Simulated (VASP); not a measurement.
A run of VASP 6.6.1 is set up as follows.

Contents of POSCAR:

```
CaC2
1.0
   -1.9342985994      1.9342985994      3.2021112425
    1.9342985994     -1.9342985994      3.2021112425
    1.9342985994      1.9342985994     -3.2021112425
Ca C
1 2
Direct
    0.0000000000      0.0000000000      0.0000000000
    0.4021072800      0.4021072800      0.0000000000
    0.5978927200      0.5978927200      0.0000000000
```

File INCAR.step1:

```
ALGO = Fast
EDIFF = 1E-8
EDIFFG = -0.002
ENCUT = 600
GGA = PS
IBRION = 2
ISIF = 3
ISMEAR = 0
KPAR = 4
LASPH = T
LCHARG = F
LREAL = F
LWAVE = F
NELM = 100
NSW = 40
PREC = Accurate
SIGMA = 0.02
```

The input INCAR.step2:

```
ALGO = Fast
EDIFF = 1E-8
ENCUT = 600
GGA = PS
IBRION = 8
ISIF = 2
ISMEAR = 0
KPAR = 4
LASPH = T
LCHARG = F
LEPSILON = T
LREAL = F
LWAVE = F
NELM = 100
NSW = 1
PREC = Accurate
SIGMA = 0.02
```

File KPOINTS:

```
k-points
0
Gamma
  10 10 10
```

Potentials or basis: VASP PAW PBE potentials, release 64 (Ca_sv, C).

Launch:

```sh
$ cat potpaw_PBE.64/Ca_sv/POTCAR potpaw_PBE.64/C/POTCAR > POTCAR
$ cp INCAR.step1 INCAR
$ mpirun -np 4 vasp_std > vasp.out
$ cp CONTCAR POSCAR
$ cp INCAR.step2 INCAR
$ mpirun -np 4 vasp_std > vasp.out
```

(1) Estimate the electronic dielectric tensor (diagonal).

(2) What does it give for the Born charges (mean of the diagonal)?

(3) Predict the space group after relaxing (to 0.05 Å).

(4) Predict the relaxed volume.

(5) Predict the relaxed cell.

Answers

(1) 3.79, 3.79, 4.97.

(2) Ca +2.26; C -1.13 e.

(3) I4/mmm (No. 139).

(4) 15.45 Å³/atom.

(5) a = 4.168 Å, b = 4.168 Å, c = 4.168 Å, α = 125.40°, β = 125.40°, γ = 80.88°.

Caveat: the standard files for N, O and F lose accuracy on very short bonds; the PAW data sets were made with another functional, which shifts forces and pressure a little.

Time and hardware: the PBEsol phonon run behind this took 16 min of wall time on 4 MPI ranks of AMD EPYC 9R45 (Zen 5). The host was shared with other jobs.
